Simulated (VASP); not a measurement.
# VASP on NiSb (Breithauptite): levels and jobs varied, part 3 of 3

Several runs on NiSb (Breithauptite), each with its own level, job or cell. Left out of this account: 1 further run (bands with PBE + U + SOC: it ended without a result to show). The start is a cell from a database of measured crystal structures.

VASP 6.6.1, plane waves and PAW; the level of theory is named at each step.

Still holding for the runs below: The k-mesh is coarse for a metal.

So far, pressure (GPa): step 2 (reference run, PBE) 3.48; step 3 (total energy, forces and stress (RPBE, atoms displaced)) 6.86; step 4 (total energy, forces and stress (PBEsol + D3 + U, through ASE), PBEsol with D3, DFT+U) -12.6.

The database entry behind the starting cell differs from later determinations by our own check (c about 0.3 % short), so it need not match the best structure at ambient conditions.

### Step 5. Total energy, forces and stress (PBE + SOC, through ASE)

This step: PBE, spin-orbit coupling, spin-polarised from an antiferromagnetic start; plane waves and PAW (Sb, Ni_pv) (VASP 6.6.1).

A single point gives energy, forces and stress at these settings. Spin-orbit coupling needs spinors and the noncollinear program, where each band holds one electron.

File run.py:

```python
import numpy as np
from ase.calculators.vasp import Vasp
from ase import Atoms
from ase.dft.bandgap import bandgap

atoms = Atoms(['Sb', 'Sb', 'Ni', 'Ni'],
              cell=[[3.928, 0.0, 0.0], [-1.964, 3.40174779, 0.0], [0.0, 0.0, 5.12]],
              scaled_positions=[[0.66666667, 0.33333333, 0.75], [0.33333333, 0.66666667, 0.25], [0.0, 0.0, 0.5], [0.0, 0.0, 0.0]],
              pbc=True)

calc = Vasp(
    xc='pbe',
    pp='PBE',
    prec='Accurate',
    encut=480,
    ediff=1e-06,
    nelm=100,
    ismear=0,
    sigma=0.05,
    lreal=False,
    algo='Normal',
    lnoncollinear=True,
    nbands=54,
    gga_compat=False,
    lasph=True,
    lsorbit=True,
    lorbmom=True,
    isym=-1,
    lmaxmix=4,
    lorbit=11,
    lwave=False,
    lcharg=False,
    kpar=2,
    isif=2,
    pp_version='64',
    setups={'Sb': '', 'Ni': '_pv'},
    kpts=(5, 5, 3),
    gamma=True,
    txt='vasp.out',
    custom={'MAGMOM': '0 0 0 0 0 0 0.577 0.577 0.577 -0.577 -0.577 -0.577'},
)
atoms.calc = calc

print("energy (eV):", round(atoms.get_potential_energy(), 6))
print("Fermi level (eV):", round(calc.get_fermi_level(), 4))
print("forces (eV/A):")
print(np.round(atoms.get_forces(), 4))
print("stress (GPa, Voigt, tension positive):", np.round(atoms.get_stress() * 160.21766, 3))
gap, p1, p2 = bandgap(calc, direct=False)
print("gap on the mesh (eV):", round(gap, 4))
```

The projector-augmented-wave data sets are Sb and Ni_pv (PBE family, release 64).

Command:

```sh
> export ASE_VASP_COMMAND="mpirun -np 2 vasp_ncl"
> python run.py
```

The program printed:

```text
energy (eV): -20.491833
Fermi level (eV): 9.592
forces (eV/A):
[[-0.  0. -0.]
 [ 0. -0.  0.]
 [-0. -0. -0.]
 [ 0.  0.  0.]]
stress (GPa, Voigt, tension positive): [-3.646 -3.645 -1.994 -0.    -0.     0.   ]
gap on the mesh (eV): 0.0
```

Run time: 6.2 min. Hardware: 2 MPI ranks of Intel Xeon Platinum 8488C (Sapphire Rapids), shared host; peak memory 1.1 GiB; 12 min of CPU time.

The INCAR that ASE wrote:

```
ENCUT = 480.000000
SIGMA = 0.050000
EDIFF = 1.00e-06
ALGO = Normal
GGA = PE
PREC = Accurate
ISIF = 2
ISMEAR = 0
ISYM = -1
KPAR = 2
LMAXMIX = 4
LORBIT = 11
NBANDS = 54
NELM = 100
LASPH = .TRUE.
LCHARG = .FALSE.
LWAVE = .FALSE.
LSORBIT = .TRUE.
LNONCOLLINEAR = .TRUE.
GGA_COMPAT = .FALSE.
LORBMOM = .TRUE.
LREAL = .FALSE.
MAGMOM = 0 0 0 0 0 0 0.577 0.577 0.577 -0.577 -0.577 -0.577  # <Custom ASE key>
```

ASE turned this into the KPOINTS:

```
KPOINTS created by Atomic Simulation Environment
0
Gamma
5 5 3
0 0 0
```

vasp.out:

```text
[... set-up lines as in an earlier step ...]
 entering main loop
       N       E                     dE             d eps       ncg     rms          rms(c)
DAV:   1     0.438990864132E+03    0.43899E+03   -0.23922E+04 10444   0.158E+03
DAV:   2     0.104160456375E+02   -0.42857E+03   -0.41261E+03  8688   0.493E+02
DAV:   3    -0.204586159804E+02   -0.30875E+02   -0.29298E+02  9310   0.147E+02
DAV:   4    -0.216664687373E+02   -0.12079E+01   -0.11991E+01  9118   0.277E+01
DAV:   5    -0.217026513124E+02   -0.36183E-01   -0.36167E-01  9592   0.510E+00    0.156E+01
DAV:   6    -0.253326675348E+02   -0.36300E+01   -0.33574E+01  9272   0.892E+01    0.246E+01
DAV:   7    -0.205214900926E+02    0.48112E+01   -0.11433E+01  9280   0.591E+01    0.528E+00
DAV:   8    -0.205317568978E+02   -0.10267E-01   -0.17394E+00 10602   0.122E+01    0.268E+00
DAV:   9    -0.204894730660E+02    0.42284E-01   -0.19625E-01  9334   0.625E+00    0.761E-01
DAV:  10    -0.204921751967E+02   -0.27021E-02   -0.13491E-02  8806   0.189E+00    0.462E-01
DAV:  11    -0.204923510663E+02   -0.17587E-03   -0.24553E-03 11208   0.130E+00    0.310E-01
DAV:  12    -0.204924545800E+02   -0.10351E-03   -0.33812E-03 10092   0.164E+00    0.278E-01
DAV:  13    -0.204920603311E+02    0.39425E-03   -0.14178E-03  9606   0.104E+00    0.865E-02
DAV:  14    -0.204920782666E+02   -0.17935E-04   -0.32984E-04  9004   0.239E-01    0.297E-02
DAV:  15    -0.204920779825E+02    0.28401E-06   -0.22026E-05 10740   0.786E-02    0.102E-02
DAV:  16    -0.204920783747E+02   -0.39211E-06   -0.36309E-06  8730   0.327E-02
   1 F= -.20492078E+02 E0= -.20491833E+02  d E =-.490196E-03  mag=     0.0000     0.0000     0.0000
```

Parts of OUTCAR (step 5):

```text
   k-points           NKPTS =     75   k-points in BZ     NKDIM =     75   number of bands    NBANDS=     54

   ENCUT  =  480.0 eV  35.28 Ry    5.94 a.u.   7.02  7.02  9.15*2*pi/ulx,y,z

   NELECT =      42.0000    total number of electrons

 E-fermi :   9.5920

 k-point     1 :       0.0000    0.0000    0.0000
  band No.  band energies     occupation
    ...
     34       8.2047      1.00000
     35       8.2912      1.00000
     36       8.2912      1.00000
     37       9.5485      0.89098
     38       9.5485      0.89068
     39       9.8808      0.00000
     40       9.8808      0.00000
     41      10.3856      0.00000
     42      10.3857      0.00000
     43      11.9611      0.00000
    ...

  Total        1.5566895      1.5565235      0.8513983     -0.0001093      0.0000154      0.0000362
  in kB       36.4560013     36.4521123     19.9388369     -0.0025599      0.0003605      0.0008489
  external PRESSURE =      30.9489835 kB  Pullay stress =       0.0000000 kB

 POSITION                                       TOTAL-FORCE (eV/Angst)
 -----------------------------------------------------------------------------------
      1.96400      1.13392      3.84000        -0.000001      0.000000     -0.000040
     -0.00000      2.26783      1.28000         0.000002     -0.000001      0.000039
      0.00000      0.00000      2.56000        -0.000001     -0.000001     -0.000001
      0.00000      0.00000      0.00000         0.000000      0.000002      0.000002
 -----------------------------------------------------------------------------------
    total drift:                               -0.000002      0.000002      0.000002

  FREE ENERGIE OF THE ION-ELECTRON SYSTEM (eV)
  ---------------------------------------------------
  free  energy   TOTEN  =       -20.4920783747 eV

  energy  without entropy=      -20.4915881786  energy(sigma->0) =      -20.49183328

 orbital moment (x)

 # of ion     p       d       tot
 ----------------------------------------
  1        -0.000   0.000   0.000
  2        -0.000   0.000   0.000
  3         0.000   0.000   0.000
  4        -0.000   0.000   0.000
 ----------------------------------------
           -0.000   0.000   0.000

 orbital moment (y)

 orbital moment (z)

 # of ion     p       d       tot
 ----------------------------------------
  1        -0.000   0.000   0.000
  2        -0.000   0.000   0.000
  3         0.000   0.000   0.000
  4         0.000   0.000   0.000
 ----------------------------------------
            0.000   0.000   0.000

 Spin-Orbit-Coupling matrix elements
 Ion:    1  E_soc:     -0.1137705
 Ion:    2  E_soc:     -0.1137705
 Ion:    3  E_soc:     -0.0580816
 Ion:    4  E_soc:     -0.0580835

 magnetization (x)
# of ion       s       p       d       tot
------------------------------------------
    1       -0.000  -0.000  -0.000  -0.000
    2       -0.000  -0.000  -0.000  -0.000
    3        0.000   0.000   0.000   0.000
    4       -0.000  -0.000  -0.000  -0.000
--------------------------------------------------
tot         -0.000  -0.000   0.000   0.000

 magnetization (y)
# of ion       s       p       d       tot
------------------------------------------
    1       -0.000  -0.000  -0.000  -0.000
    2        0.000  -0.000  -0.000  -0.000
    3        0.000   0.000   0.000   0.000
    4       -0.000  -0.000   0.000  -0.000
--------------------------------------------------
tot         -0.000  -0.000   0.000   0.000

 magnetization (z)
# of ion       s       p       d       tot
------------------------------------------
    1       -0.000  -0.000  -0.000  -0.000
    2       -0.000  -0.000  -0.000  -0.000
    3        0.000   0.000   0.000   0.000
    4       -0.000  -0.000   0.000  -0.000
--------------------------------------------------
tot         -0.000  -0.000   0.000   0.000

[... 12 further parts left out ...]
```

The magnetic state follows from one typed start and may not be the lowest. LASPH is switched on together with spin-orbit coupling, so the change from the scalar run holds both. At this level the cell is under a pressure of 3.1 GPa, so at these settings it is away from equilibrium.

This step gave:

```
SCF cycles              : 16
electrons               : 42
bands                   : 54
irreducible k-points    : 75
free energy (TOTEN)     : -20.49 eV
energy at zero smearing : -20.49 eV
Fermi energy            : 9.592 eV
pressure                : 3.095 GPa
```

The spin moment in the PAW sphere vanishes on all atoms.

The orbital moment vanishes on all atoms.

On-site spin-orbit energy by atom:

| atom | on-site spin-orbit energy (eV) |
| --- | --- |
| Sb1 | -0.114 |
| Sb2 | -0.114 |
| Ni3 | -0.058 |
| Ni4 | -0.058 |

The pressure is 3.09 GPa and the largest force 0.000 eV/Å, so the cell is not at a minimum at these settings.

### Step 6. What came out

```json
{
 "pressure (PBE, 8×8×5 mesh, ferromagnetic start)": "3.48 GPa (xx, yy, zz: 3.67, 3.67, 3.11)",
 "moment of the cell (PBE, 8×8×5 mesh, ferromagnetic start)": "0 μB",
 "pressure (RPBE, 6×6×4 mesh, atoms displaced, ferromagnetic start)": "6.86 GPa",
 "moment of the cell (RPBE, 6×6×4 mesh, atoms displaced, ferromagnetic start)": "0 μB",
 "pressure (PBEsol + D3 + U, 6×6×4 mesh, ferromagnetic start)": "-12.6 GPa (xx, yy, zz: -13.08, -13.08, -11.75)",
 "moment of the cell (PBEsol + D3 + U, 6×6×4 mesh, ferromagnetic start)": "0.0374 μB",
 "pressure (PBE + SOC, 5×5×3 mesh, antiferromagnetic start)": "3.09 GPa (xx, yy, zz: 3.65, 3.65, 1.99)"
}
```

Total energies from different functionals or data sets have different zeros and can't be compared. Total energy, forces and stress (PBE + SOC, through ASE): Of the on-site spin-orbit energy by atom, the largest in size is -0.114 eV, on Sb1; means by element: Sb -0.114, Ni -0.058. The k-sampling is coarse for a metal, so the Fermi level, moments, pressures and the shape of the cell carry errors. Only the typed magnetic starts were tried, so the magnetic ground state may differ and with it the other results. In such a metal, moments, volume and the states at the Fermi level hinge on the chosen U. No search among competing phases was made, and a listed structure need not be the one stable at ambient conditions. All values are for a static lattice at zero temperature.

[Lines on the potential files, build, host, timing and source positions are cut from VASP's logs without a mark.]

[Logs are printed without paths, hosts, clocks, repeated set-up lines and the standing remarks that a program may print on its own settings, such as how far it seeks lower states.]

[Hosts, paths, dates, database ids (printed as entryN), source tags and the programs' standing remarks are cut or masked in the printed files.]

[A measured line is paired with the nearest computed mode of its activity, which favours agreement.]

[In band tables of VASP the shares of atoms and orbitals are scaled to a sum of 1 inside the atoms' spheres.]
